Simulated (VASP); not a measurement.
# ZnSe (Stilleite) (F-43m) in VASP: single point with PBE

Aim: the single point of ZnSe (Stilleite) with PBE.

All numbers are computed with VASP 6.6.1; they aren't measurements. Logs are shortened: lines on timing, memory, paths and dates and some standing lists are left out, and cuts for length are marked.

**1. The cell of the first run**

It takes space group F-43m (No. 216, cubic). The conventional cell has a = 5.733 Å, b = 5.733 Å, c = 5.733 Å, α = 90.00°, β = 90.00°, γ = 90.00°. Around Zn (site symmetry -43m) lie 4 Se at 2.48 Å. Around Se (site symmetry -43m) lie 4 Zn at 2.48 Å.

**2. Single point, PBE (relaxed cell)**

File INCAR:

```
SYSTEM = ZnSe
ALGO = Normal
EDIFF = 1E-6
ENCUT = 520
GGA = PE
ISIF = 2
ISMEAR = 0
LASPH = .True.
LCHARG = .False.
LREAL = .False.
LUSENCCL = .False.
LWAVE = .False.
NBANDS = 16
NELM = 100
PREC = Accurate
SIGMA = 0.01
```

File KPOINTS:

```
k-points
0
Gamma
  6 6 6
  0 0 0
```

File POSCAR:

```
ZnSe
1.0
    0.0000000000      2.8662503000      2.8662503000
    2.8662503000      0.0000000000      2.8662503000
    2.8662503000      2.8662503000      0.0000000000
Zn Se
1 1
Direct
    0.0000000000      0.0000000000      0.0000000000
    0.2500000000      0.2500000000      0.2500000000
```

Potentials or basis: VASP PAW PBE potentials, release 64 (Zn, Se).

The run is started by

```console
cat potpaw_PBE.64/Zn/POTCAR potpaw_PBE.64/Se/POTCAR > POTCAR
mpirun -np 1 vasp_std > vasp.out
```

OUTCAR:

```text
SYSTEM = ZnSe
   EDIFF = 1E-6
   ENCUT = 520
   GGA = PE
   ISIF = 2
   ISMEAR = 0
   LASPH = .True.
   LREAL = .False.
   NELM = 100
   PREC = Accurate

 ion  position               nearest neighbor table
   1  0.000  0.000  0.000-   2 2.48   2 2.48   2 2.48   2 2.48
   2  0.250  0.250  0.250-   1 2.48   1 2.48   1 2.48   1 2.48

  LATTYP: Found a face centered cubic cell.
 ALAT       =     5.7325006000

  Lattice vectors:

 A1 = (   0.0000000000,   2.8662503000,   2.8662503000)
 A2 = (   2.8662503000,   0.0000000000,   2.8662503000)
 A3 = (   2.8662503000,   2.8662503000,   0.0000000000)

Analysis of symmetry for initial positions (statically):
=====================================================================
 Subroutine PRICEL returns:
 Original cell was already a primitive cell.

 Routine SETGRP: Setting up the symmetry group for a
 face centered cubic supercell.

 Subroutine GETGRP returns: Found 24 space group operations
 (whereof 24 operations were pure point group operations)
 out of a pool of 48 trial point group operations.

The static configuration has the point symmetry T_d .

Analysis of symmetry for dynamics (positions and initial velocities):
=====================================================================
 Subroutine PRICEL returns:
 Original cell was already a primitive cell.

 Routine SETGRP: Setting up the symmetry group for a
 face centered cubic supercell.

 Subroutine GETGRP returns: Found 24 space group operations
 (whereof 24 operations were pure point group operations)
 out of a pool of 48 trial point group operations.

The dynamic configuration has the point symmetry T_d .

 Subroutine INISYM returns: Found 24 space group operations
 (whereof 24 operations are pure point group operations),
 and found     1 'primitive' translations

----------------------------------------------------------------------------------------

                                     Primitive cell

  volume of cell :      47.0947

  direct lattice vectors                    reciprocal lattice vectors
     0.000000000  2.866250300  2.866250300    -0.174443942  0.174443942  0.174443942
     2.866250300  0.000000000  2.866250300     0.174443942 -0.174443942  0.174443942
     2.866250300  2.866250300  0.000000000     0.174443942  0.174443942 -0.174443942

  length of vectors
     4.053490047  4.053490047  4.053490047     0.302145770  0.302145770  0.302145770

  position of ions in fractional coordinates (direct lattice)
     0.000000000  0.000000000  0.000000000
     0.250000000  0.250000000  0.250000000

  ion indices of the primitive-cell ions
   primitive index   ion index
                 1           1
                 2           2

----------------------------------------------------------------------------------------

 KPOINTS: k-points

Automatic generation of k-mesh.
 Grid dimensions read from file:
 generate k-points for:    6    6    6

 Generating k-lattice:

  Cartesian coordinates                     Fractional coordinates (reciprocal lattice)
    -0.029073990  0.029073990  0.029073990     0.166666667  0.000000000  0.000000000
     0.029073990 -0.029073990  0.029073990     0.000000000  0.166666667  0.000000000
     0.029073990  0.029073990 -0.029073990     0.000000000  0.000000000  0.166666667

  Length of vectors
     0.050357628  0.050357628  0.050357628

  Shift w.r.t. Gamma in fractional coordinates (k-lattice)
     0.000000000  0.000000000  0.000000000

 Subroutine IBZKPT returns following result:
 ===========================================

 Found     16 irreducible k-points:

 Following reciprocal coordinates:
            Coordinates               Weight
  0.000000  0.000000  0.000000      1.000000
  0.166667  0.000000  0.000000      8.000000
  0.333333  0.000000  0.000000      8.000000
  0.500000  0.000000  0.000000      4.000000
  0.166667  0.166667  0.000000      6.000000
  0.333333  0.166667  0.000000     24.000000
[... 8 lines left out ...]
 -0.333333  0.333333  0.166667     24.000000
 -0.333333  0.500000  0.166667     12.000000
   k-points           NKPTS =     16   k-points in BZ     NKDIM =     16   number of bands    NBANDS=     16
   number of dos      NEDOS =    301   number of ions     NIONS =      2
   total plane-waves  NPLWV =  27000
   dimension x,y,z NGX =    30 NGY =   30 NGZ =   30
   dimension x,y,z NGXF=    60 NGYF=   60 NGZF=   60
   ions per type =               1   1
   NGX,Y,Z   is equivalent  to a cutoff of  12.30, 12.30, 12.30 a.u.
   NGXF,Y,Z  is equivalent  to a cutoff of  24.61, 24.61, 24.61 a.u.
 SYSTEM =  ZnSe
   PREC   = accura    normal or accurate (medium, high low for compatibility)
   ISTART =      0    job   : 0-new  1-cont  2-samecut
   ICHARG =      2    charge: 1-file 2-atom 10-const
   ISPIN  =      1    spin polarized calculation?
   LNONCOLLINEAR =      F non collinear calculations
   LSORBIT =      F    spin-orbit coupling
   LASPH  =      T    aspherical Exc in radial PAW
   ENCUT  =  520.0 eV  38.22 Ry    6.18 a.u.   7.54  7.54  7.54*2*pi/ulx,y,z
   NELM   =    100;   NELMIN=  2; NELMDL= -5     # of ELM steps
   EDIFF  = 0.1E-05   stopping-criterion for ELM
   LREAL  =      F    real-space projection
   EDIFFG = 0.1E-04   stopping-criterion for IOM
   NSW    =      0    number of steps for IOM
   IBRION =     -1    ionic relax: 0-MD 1-quasi-New 2-CG
   NFREE  =      0    steps in history (QN), initial steepest desc. (CG)
   ISIF   =      2    stress and relaxation
   ISYM   =      2    0-nonsym 1-usesym 2-fastsym
   POTIM  = 0.5000    time-step for ionic-motion
   TEBEG  =    0.0;   TEEND  =   0.0 temperature during run
   PSTRESS=    0.0 pullay stress
   NELECT =      18.0000    total number of electrons
   NUPDOWN=      -1.0000    fix difference up-down
   EMIN   =  10.00;   EMAX   =-10.00  energy-range for DOS
   EFERMI =   0.00;   METHOD = LEGACY
   ISMEAR =     0;   SIGMA  =   0.01  broadening in eV -4-tet -1-fermi 0-gaus
   EFERMI_NEDOS =   21; number of points for ismear=-14 and -15
   IALGO  =     38    algorithm
   IMIX   =      4    mixing-type and parameters
     AMIX     =   0.40;   BMIX     =  1.00
     AMIX_MAG =   1.60;   BMIX_MAG =  1.00
  volume/ion in A,a.u.               =      23.55       158.91
  Fermi-wavevector in a.u.,A,eV,Ry     =   1.188069  2.245124 19.204722  1.411507
  Thomas-Fermi vector in A             =   2.324206
   LORBIT       =      0    0 simple, 1 ext, 2 COOP (PROOUT), +10 PAW based schemes
   GGA     = PE    functional components
   LHFCALC =     F    Hartree Fock is set to
   AEXX    =    0.0000 exact exchange contribution
   IVDW    =     0    specifies the selected vdW correction
   LEPSILON=     F    determine dielectric tensor
   LRPA    =     F    only Hartree local field effects (RPA)
 non-spin polarized calculation
 Gauss-broadening in eV      SIGMA  =   0.01
  energy-cutoff  :      520.00
  volume of cell :       47.09
 maximum number of plane-waves:      1303
   NGX = 15   NGY = 15   NGZ = 15

 number of electron      18.0000017 magnetization

 Free energy of the ion-electron system (eV)
  ---------------------------------------------------
  ext. energy  EPLUGINS =         0.00000000
  ---------------------------------------------------
  free energy    TOTEN  =        -6.02744160 eV

  energy without entropy =       -6.02744160  energy(sigma->0) =       -6.02744160

 E-fermi :   1.3829     XC(G=0):  -9.1650

 val. band max:        1.3296740714   @ k =   0.0000   0.0000   0.0000
 cond. band min:       2.4823114805   @ k =   0.0000   0.0000   0.0000
 fundamental gap:      1.1526374090
 Fermi energy:         1.3828954336

 k-point     1 :       0.0000    0.0000    0.0000
  band No.  band energies     occupation
      1     -11.7157      2.00000
      2      -5.1014      2.00000
      3      -5.1013      2.00000
      4      -5.1013      2.00000
      5      -4.7622      2.00000
      6      -4.7622      2.00000
[... 8 lines left out ...]
     15      12.7164      0.00000
     16      12.7164      0.00000

 k-point     2 :       0.1667    0.0000    0.0000
  band No.  band energies     occupation
      1     -11.5527      2.00000
      2      -5.0819      2.00000
      3      -5.0768      2.00000
      4      -5.0768      2.00000
      5      -4.7637      2.00000
      6      -4.7637      2.00000
[... 8 lines left out ...]
     15      11.7516      0.00000
     16      12.2384      0.00000

 k-point     3 :       0.3333    0.0000    0.0000
  band No.  band energies     occupation
      1     -11.1891      2.00000
      2      -5.0355      2.00000
      3      -5.0355      2.00000
      4      -4.9286      2.00000
      5      -4.7561      2.00000
      6      -4.7561      2.00000
[... 8 lines left out ...]
     15      12.3099      0.00000
     16      12.3099      0.00000

 k-point     4 :       0.5000    0.0000    0.0000
  band No.  band energies     occupation
      1     -10.9833      2.00000
      2      -5.0203      2.00000
      3      -5.0203      2.00000
      4      -4.7454      2.00000
      5      -4.7454      2.00000
      6      -4.6153      2.00000
[... 8 lines left out ...]
     15      14.2933      0.00000
     16      14.2933      0.00000
[... 172 lines left out ...]
 k-point    14 :       0.5000    0.3333    0.1667
  band No.  band energies     occupation
      1     -10.9376      2.00000
      2      -5.0089      2.00000
      3      -4.9725      2.00000
      4      -4.8746      2.00000
      5      -4.7466      2.00000
      6      -4.6968      2.00000
[... 8 lines left out ...]
     15      14.0351      0.00000
     16      15.4186      0.00000

 k-point    15 :      -0.3333    0.3333    0.1667
  band No.  band energies     occupation
      1     -10.7972      2.00000
      2      -4.9930      2.00000
      3      -4.9464      2.00000
      4      -4.7937      2.00000
      5      -4.7663      2.00000
      6      -4.5374      2.00000
[... 8 lines left out ...]
     15      14.2196      0.00000
     16      15.1476      0.00000

 k-point    16 :      -0.3333    0.5000    0.1667
  band No.  band energies     occupation
      1     -10.7320      2.00000
      2      -5.0013      2.00000
      3      -4.9033      2.00000
      4      -4.8338      2.00000
      5      -4.7483      2.00000
      6      -4.5137      2.00000
[... 8 lines left out ...]
     15      14.8997      0.00000
     16      15.3257      0.00000

------------------------ aborting loop because EDIFF is reached ----------------------------------------

  FORCE on cell =-STRESS in cart. coord.  units (eV):
  Direction    XX          YY          ZZ          XY          YZ          ZX
  --------------------------------------------------------------------------------------
  -------------------------------------------------------------------------------------
  Total        0.0713545      0.0713545      0.0713545      0.0000000      0.0000000     -0.0000000
  in kB        2.4275021      2.4275021      2.4275021      0.0000000      0.0000000     -0.0000000
  external PRESSURE =       2.4275021 kB  Pullay stress =       0.0000000 kB

 VOLUME and BASIS-vectors are now :
 -----------------------------------------------------------------------------
  energy-cutoff  :      520.00
  volume of cell :       47.09
      direct lattice vectors                 reciprocal lattice vectors
     0.000000000  2.866250300  2.866250300    -0.174443942  0.174443942  0.174443942
     2.866250300  0.000000000  2.866250300     0.174443942 -0.174443942  0.174443942
     2.866250300  2.866250300  0.000000000     0.174443942  0.174443942 -0.174443942

 POSITION                                       TOTAL-FORCE (eV/Angst)
 -----------------------------------------------------------------------------------
      0.00000      0.00000      0.00000        -0.000000      0.000000      0.000000
      1.43313      1.43313      1.43313         0.000000     -0.000000     -0.000000
 -----------------------------------------------------------------------------------
    total drift:                               -0.000001     -0.000001     -0.000001

  FREE ENERGIE OF THE ION-ELECTRON SYSTEM (eV)
  ---------------------------------------------------
  free  energy   TOTEN  =        -6.0274415980 eV

  energy  without entropy=       -6.0274415980  energy(sigma->0) =       -6.02744160
```

Wall time 27 s (1 × NVIDIA H100 80GB with 1 thread of AMD EPYC 7R13 (Zen 3), shared host); peak memory 1.2 GiB.

What came out:

```yaml
Free_energy: -6.0274 eV
Pressure: 0.2 GPa
Band_gap_on_the_k_mesh: 1.15 eV, direct
```

Levels at points of the mesh, in eV from the valence-band top:
```tsv
k point	band 5	band 6	band 7	band 8	band 9	band 10	band 11	band 12	band 13	band 14
(0.00, 0.00, 0.00)	-6.09	-6.09	0.00	0.00	0.00	1.15	5.81	5.81	5.81	9.79
(0.50, 0.00, 0.00)	-6.08	-5.95	-5.01	-0.82	-0.82	2.48	6.38	6.38	8.48	10.81
(0.50, 0.50, 0.00)	-6.05	-5.92	-4.61	-2.07	-2.07	3.06	3.45	10.49	11.01	11.01
```
